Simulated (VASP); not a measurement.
# MgV (P-6m2) in VASP: single point with PBEsol

Aim: the single point of MgV with PBEsol.

All numbers are computed with VASP 6.6.1; they aren't measurements. Logs are shortened: lines on timing, memory, paths and dates and some standing lists are left out, and cuts for length are marked.

## Step 1: The cell of the first run

It takes space group P-6m2 (No. 187, hexagonal). The conventional cell has a = 2.907 Å, b = 2.907 Å, c = 5.281 Å, α = 90.00°, β = 90.00°, γ = 120.00°. Mg (site symmetry -6m2) has 6 Mg at 2.91 Å and 6 V at 3.13 Å within 3.8 Å. V (site symmetry -6m2) has 6 V at 2.91 Å and 6 Mg at 3.13 Å within 3.8 Å.

## Step 2: Single point, PBEsol, collinear spin, ferromagnetic start (Ti replaced by V, lengths x 0.986, strained)

INCAR

```
SYSTEM = MgV
ALGO     = Normal         ! electronic algorithm
EDIFF    = 1E-6           ! SCF threshold, eV
ENCUT    = 520            ! plane-wave cutoff, eV
GGA      = PS             ! functional
ISIF     = 2              ! what is computed and relaxed
ISMEAR   = 0              ! smearing method
ISPIN    = 2              ! spin polarisation
LASPH    = .True.         ! aspherical terms in the spheres
LCHARG   = .False.        ! write CHGCAR
LMAXMIX  = 4              ! l up to which the mixer works
LORBIT   = 11             ! projections on sites
LREAL    = .False.        ! projectors in reciprocal space
LWAVE    = .False.        ! write WAVECAR
MAGMOM   = 0 1.04         ! initial moments
NBANDS   = 18             ! bands
NELM     = 150            ! most SCF steps
PREC     = Accurate       ! precision mode
SIGMA    = 0.1            ! smearing width, eV
```

KPOINTS

```
k-points
0
Gamma
  18 18 8
  0 0 0
```

POSCAR

```
MgV
1.0
    2.9065553698      0.0000000000      0.0000000000
   -1.4532776849      2.5171507877      0.0000000000
    0.0000000000      0.0000000000      5.2811102222
Mg V
1 1
Direct
    0.0000000000      0.0000000000      0.0000000000
    0.6666666700      0.3333333300      0.5000000000
```

Potentials or basis: VASP PAW PBE potentials, release 64 (Mg, V_sv).

Run with:

```bash
cat potpaw_PBE.64/Mg/POTCAR potpaw_PBE.64/V_sv/POTCAR > POTCAR
mpirun -np 1 vasp_std > vasp.out
```

OUTCAR:

```text
SYSTEM = MgV
   EDIFF = 1E-6
   ENCUT = 520
   GGA = PS
   ISIF = 2
   ISMEAR = 0
   ISPIN = 2
   LASPH = .True.
   LORBIT = 11
   LREAL = .False.
   NELM = 150
   PREC = Accurate

 ion  position               nearest neighbor table
   1  0.000  0.000  0.000-   2 3.13   2 3.13   2 3.13   2 3.13   2 3.13   2 3.13
   2  0.667  0.333  0.500-   1 3.13   1 3.13   1 3.13   1 3.13   1 3.13   1 3.13

  LATTYP: Found a hexagonal cell.
 ALAT       =     2.9065553698
 C/A-ratio  =     1.8169652906

  Lattice vectors:

 A1 = (   2.9065553698,   0.0000000000,   0.0000000000)
 A2 = (  -1.4532776849,   2.5171507877,   0.0000000000)
 A3 = (   0.0000000000,   0.0000000000,   5.2811102222)

Analysis of symmetry for initial positions (statically):
=====================================================================
 Subroutine PRICEL returns:
 Original cell was already a primitive cell.

 Routine SETGRP: Setting up the symmetry group for a
 hexagonal supercell.

 Subroutine GETGRP returns: Found 12 space group operations
 (whereof 12 operations were pure point group operations)
 out of a pool of 24 trial point group operations.

The static configuration has the point symmetry D_3h.

Analysis of symmetry for dynamics (positions and initial velocities):
=====================================================================
 Subroutine PRICEL returns:
 Original cell was already a primitive cell.

 Routine SETGRP: Setting up the symmetry group for a
 hexagonal supercell.

 Subroutine GETGRP returns: Found 12 space group operations
 (whereof 12 operations were pure point group operations)
 out of a pool of 24 trial point group operations.

The dynamic configuration has the point symmetry D_3h.

Analysis of structural, dynamic, and magnetic symmetry:
=====================================================================
 Subroutine PRICEL returns:
 Original cell was already a primitive cell.

 Routine SETGRP: Setting up the symmetry group for a
 hexagonal supercell.

 Subroutine GETGRP returns: Found 12 space group operations
 (whereof 12 operations were pure point group operations)
 out of a pool of 24 trial point group operations.

The overall configuration has the point symmetry D_3h.

 Subroutine INISYM returns: Found 12 space group operations
 (whereof 12 operations are pure point group operations),
 and found     1 'primitive' translations

----------------------------------------------------------------------------------------

                                     Primitive cell

  volume of cell :      38.6379

  direct lattice vectors                    reciprocal lattice vectors
     2.906555370  0.000000000  0.000000000     0.344049871  0.198637286  0.000000000
    -1.453277685  2.517150788  0.000000000     0.000000000  0.397274571  0.000000000
     0.000000000  0.000000000  5.281110222     0.000000000  0.000000000  0.189354124

  length of vectors
     2.906555370  2.906555370  5.281110222     0.397274571  0.397274571  0.189354124

  position of ions in fractional coordinates (direct lattice)
     0.000000000  0.000000000  0.000000000
     0.666666670  0.333333330  0.500000000

  ion indices of the primitive-cell ions
   primitive index   ion index
                 1           1
                 2           2

----------------------------------------------------------------------------------------

 KPOINTS: k-points

Automatic generation of k-mesh.
 Grid dimensions read from file:
 generate k-points for:   18   18    8

 Generating k-lattice:

  Cartesian coordinates                     Fractional coordinates (reciprocal lattice)
     0.019113882  0.011035405  0.000000000     0.055555556  0.000000000  0.000000000
     0.000000000  0.022070810  0.000000000     0.000000000  0.055555556  0.000000000
     0.000000000  0.000000000  0.023669266     0.000000000  0.000000000  0.125000000

  Length of vectors
     0.022070810  0.022070810  0.023669266

  Shift w.r.t. Gamma in fractional coordinates (k-lattice)
     0.000000000  0.000000000  0.000000000

 Subroutine IBZKPT returns following result:
 ===========================================

 Found    185 irreducible k-points:

 Following reciprocal coordinates:
            Coordinates               Weight
  0.000000  0.000000  0.000000      1.000000
  0.055556  0.000000  0.000000      6.000000
  0.111111  0.000000  0.000000      6.000000
  0.166667  0.000000  0.000000      6.000000
  0.222222  0.000000  0.000000      6.000000
  0.277778  0.000000  0.000000      6.000000
[... 16 lines left out ...]
  0.333333  0.111111  0.000000     12.000000
  0.388889  0.111111  0.000000     12.000000
 [... further k-points ...]
   k-points           NKPTS =    185   k-points in BZ     NKDIM =    185   number of bands    NBANDS=     18
   number of dos      NEDOS =    301   number of ions     NIONS =      2
   total plane-waves  NPLWV =  23040
   dimension x,y,z NGX =    24 NGY =   24 NGZ =   40
   dimension x,y,z NGXF=    48 NGYF=   48 NGZF=   80
   ions per type =               1   1
   NGX,Y,Z   is equivalent  to a cutoff of  13.73, 13.73, 12.59 a.u.
   NGXF,Y,Z  is equivalent  to a cutoff of  27.45, 27.45, 25.18 a.u.
 SYSTEM =  MgV
   PREC   = accura    normal or accurate (medium, high low for compatibility)
   ISTART =      0    job   : 0-new  1-cont  2-samecut
   ICHARG =      2    charge: 1-file 2-atom 10-const
   ISPIN  =      2    spin polarized calculation?
   LNONCOLLINEAR =      F non collinear calculations
   LSORBIT =      F    spin-orbit coupling
   LASPH  =      T    aspherical Exc in radial PAW
   ENCUT  =  520.0 eV  38.22 Ry    6.18 a.u.   5.40  5.40  9.82*2*pi/ulx,y,z
   NELM   =    150;   NELMIN=  2; NELMDL= -5     # of ELM steps
   EDIFF  = 0.1E-05   stopping-criterion for ELM
   LREAL  =      F    real-space projection
   EDIFFG = 0.1E-04   stopping-criterion for IOM
   NSW    =      0    number of steps for IOM
   IBRION =     -1    ionic relax: 0-MD 1-quasi-New 2-CG
   NFREE  =      0    steps in history (QN), initial steepest desc. (CG)
   ISIF   =      2    stress and relaxation
   ISYM   =      2    0-nonsym 1-usesym 2-fastsym
   POTIM  = 0.5000    time-step for ionic-motion
   TEBEG  =    0.0;   TEEND  =   0.0 temperature during run
   PSTRESS=    0.0 pullay stress
   NELECT =      15.0000    total number of electrons
   NUPDOWN=      -1.0000    fix difference up-down
   EMIN   =  10.00;   EMAX   =-10.00  energy-range for DOS
   EFERMI =   0.00;   METHOD = LEGACY
   ISMEAR =     0;   SIGMA  =   0.10  broadening in eV -4-tet -1-fermi 0-gaus
   EFERMI_NEDOS =   21; number of points for ismear=-14 and -15
   IALGO  =     38    algorithm
   IMIX   =      4    mixing-type and parameters
     AMIX     =   0.40;   BMIX     =  1.00
     AMIX_MAG =   1.60;   BMIX_MAG =  1.00
  volume/ion in A,a.u.               =      19.32       130.37
  Fermi-wavevector in a.u.,A,eV,Ry     =   1.194266  2.256835 19.405583  1.426270
  Thomas-Fermi vector in A             =   2.330260
   LORBIT       =     11    0 simple, 1 ext, 2 COOP (PROOUT), +10 PAW based schemes
   GGA     = PS    functional components
   LHFCALC =     F    Hartree Fock is set to
   AEXX    =    0.0000 exact exchange contribution
   IVDW    =     0    specifies the selected vdW correction
   LEPSILON=     F    determine dielectric tensor
   LRPA    =     F    only Hartree local field effects (RPA)
 spin polarized calculation
 Gauss-broadening in eV      SIGMA  =   0.10
  energy-cutoff  :      520.00
  volume of cell :       38.64
 maximum number of plane-waves:      1076
 NGX is ok and might be reduce to    24
   NGX = 11   NGY = 11   NGZ = 19

 number of electron      15.0000005 magnetization       0.8867859

 Free energy of the ion-electron system (eV)
  ---------------------------------------------------
  ext. energy  EPLUGINS =         0.00000000
  ---------------------------------------------------
  free energy    TOTEN  =       -10.06805624 eV

  energy without entropy =      -10.05590384  energy(sigma->0) =      -10.06198004

 E-fermi :   4.5661     XC(G=0): -10.1199

 val. band max:        4.5657152680   @ k =   0.0556   0.0556   0.2500
 cond. band min:       4.5664604607   @ k =   0.0556   0.0556   0.3750
 fundamental gap:      0.0007451927
 Fermi energy:         4.5660930416

 spin component 1

 k-point     1 :       0.0000    0.0000    0.0000
  band No.  band energies     occupation
      1     -59.7520      1.00000
      2     -33.7792      1.00000
      3     -33.4534      1.00000
      4     -33.4534      1.00000
      5      -2.1730      1.00000
      6       1.8649      1.00000
[... 10 lines left out ...]
     17      20.9511      0.00000
     18      21.5030      0.00000
[... 463 lines left out ...]
 k-point    24 :       0.3889    0.1111    0.0000
  band No.  band energies     occupation
      1     -59.7088      1.00000
      2     -33.7376      1.00000
      3     -33.7310      1.00000
      4     -33.5435      1.00000
      5       2.1057      1.00000
      6       3.2591      1.00000
[... 10 lines left out ...]
     17      17.3271      0.00000
     18      18.6146      0.00000

 [... further k-points ...]

 spin component 2

 k-point     1 :       0.0000    0.0000    0.0000
  band No.  band energies     occupation
      1     -59.0760      1.00000
      2     -33.1067      1.00000
      3     -32.7835      1.00000
      4     -32.7835      1.00000
      5      -2.0184      1.00000
      6       2.4266      1.00000
[... 10 lines left out ...]
     17      21.1611      0.00000
     18      21.5621      0.00000
[... 463 lines left out ...]
 k-point    24 :       0.3889    0.1111    0.0000
  band No.  band energies     occupation
      1     -59.0326      1.00000
      2     -33.0640      1.00000
      3     -33.0625      1.00000
      4     -32.8740      1.00000
      5       2.3932      1.00000
      6       3.6562      1.00000
[... 10 lines left out ...]
     17      17.4862      0.00000
     18      18.9048      0.00000

 [... further k-points ...]
[... 5 lines left out ...]
  --------------------------------------------------------------------------------------
  -------------------------------------------------------------------------------------
  Total       -2.4745817     -2.4745817     -3.1762074      0.0000000      0.0000000      0.0000000
  in kB     -102.6122758   -102.6122758   -131.7062479      0.0000000      0.0000000      0.0000000
  external PRESSURE =    -112.3102665 kB  Pullay stress =       0.0000000 kB

 VOLUME and BASIS-vectors are now :
 -----------------------------------------------------------------------------
  energy-cutoff  :      520.00
  volume of cell :       38.64
      direct lattice vectors                 reciprocal lattice vectors
     2.906555370  0.000000000  0.000000000     0.344049871  0.198637286  0.000000000
    -1.453277685  2.517150788  0.000000000     0.000000000  0.397274571  0.000000000
     0.000000000  0.000000000  5.281110222     0.000000000  0.000000000  0.189354124

 POSITION                                       TOTAL-FORCE (eV/Angst)
 -----------------------------------------------------------------------------------
      0.00000      0.00000      0.00000         0.000000      0.000000      0.000000
      1.45328      0.83905      2.64056        -0.000000      0.000000      0.000000
 -----------------------------------------------------------------------------------
    total drift:                               -0.000026      0.000015      0.000000

  FREE ENERGIE OF THE ION-ELECTRON SYSTEM (eV)
  ---------------------------------------------------
  free  energy   TOTEN  =       -10.0680562396 eV

  energy  without entropy=      -10.0559038352  energy(sigma->0) =      -10.06198004

 total charge

# of ion       s       p       d       tot
------------------------------------------
    1        0.213   0.155   0.018   0.386
    2        2.268   6.114   2.896  11.278
--------------------------------------------------
tot          2.481   6.270   2.913  11.664

 magnetization (x)

# of ion       s       p       d       tot
------------------------------------------
    1       -0.003  -0.001   0.001  -0.003
    2        0.006   0.030   0.679   0.715
--------------------------------------------------
tot          0.003   0.029   0.680   0.712
```

Wall time 74 s (1 thread of Intel Xeon 6975P-C (Granite Rapids), shared host); peak memory 0.33 GiB.

What came out:

```yaml
Free_energy: -10.0681 eV
Pressure: -11.2 GPa
Net_moment: 0.89 μB per cell
Site_moments: Mg -0.00; V +0.71 μB
Valence_electrons_inside_the_program's_atomic_spheres: Mg 0.39; V 11.28
```

Stress tensor (GPa, compression positive):
```
-10.26   0.00   0.00
  0.00 -10.26   0.00
  0.00   0.00 -13.17
```

Caveat: the cell differs from its parent crystal (Ti replaced by V, lengths x 0.986, strained); the cell stands under tension; the PAW data sets were made with another functional, which shifts forces and pressure a little.
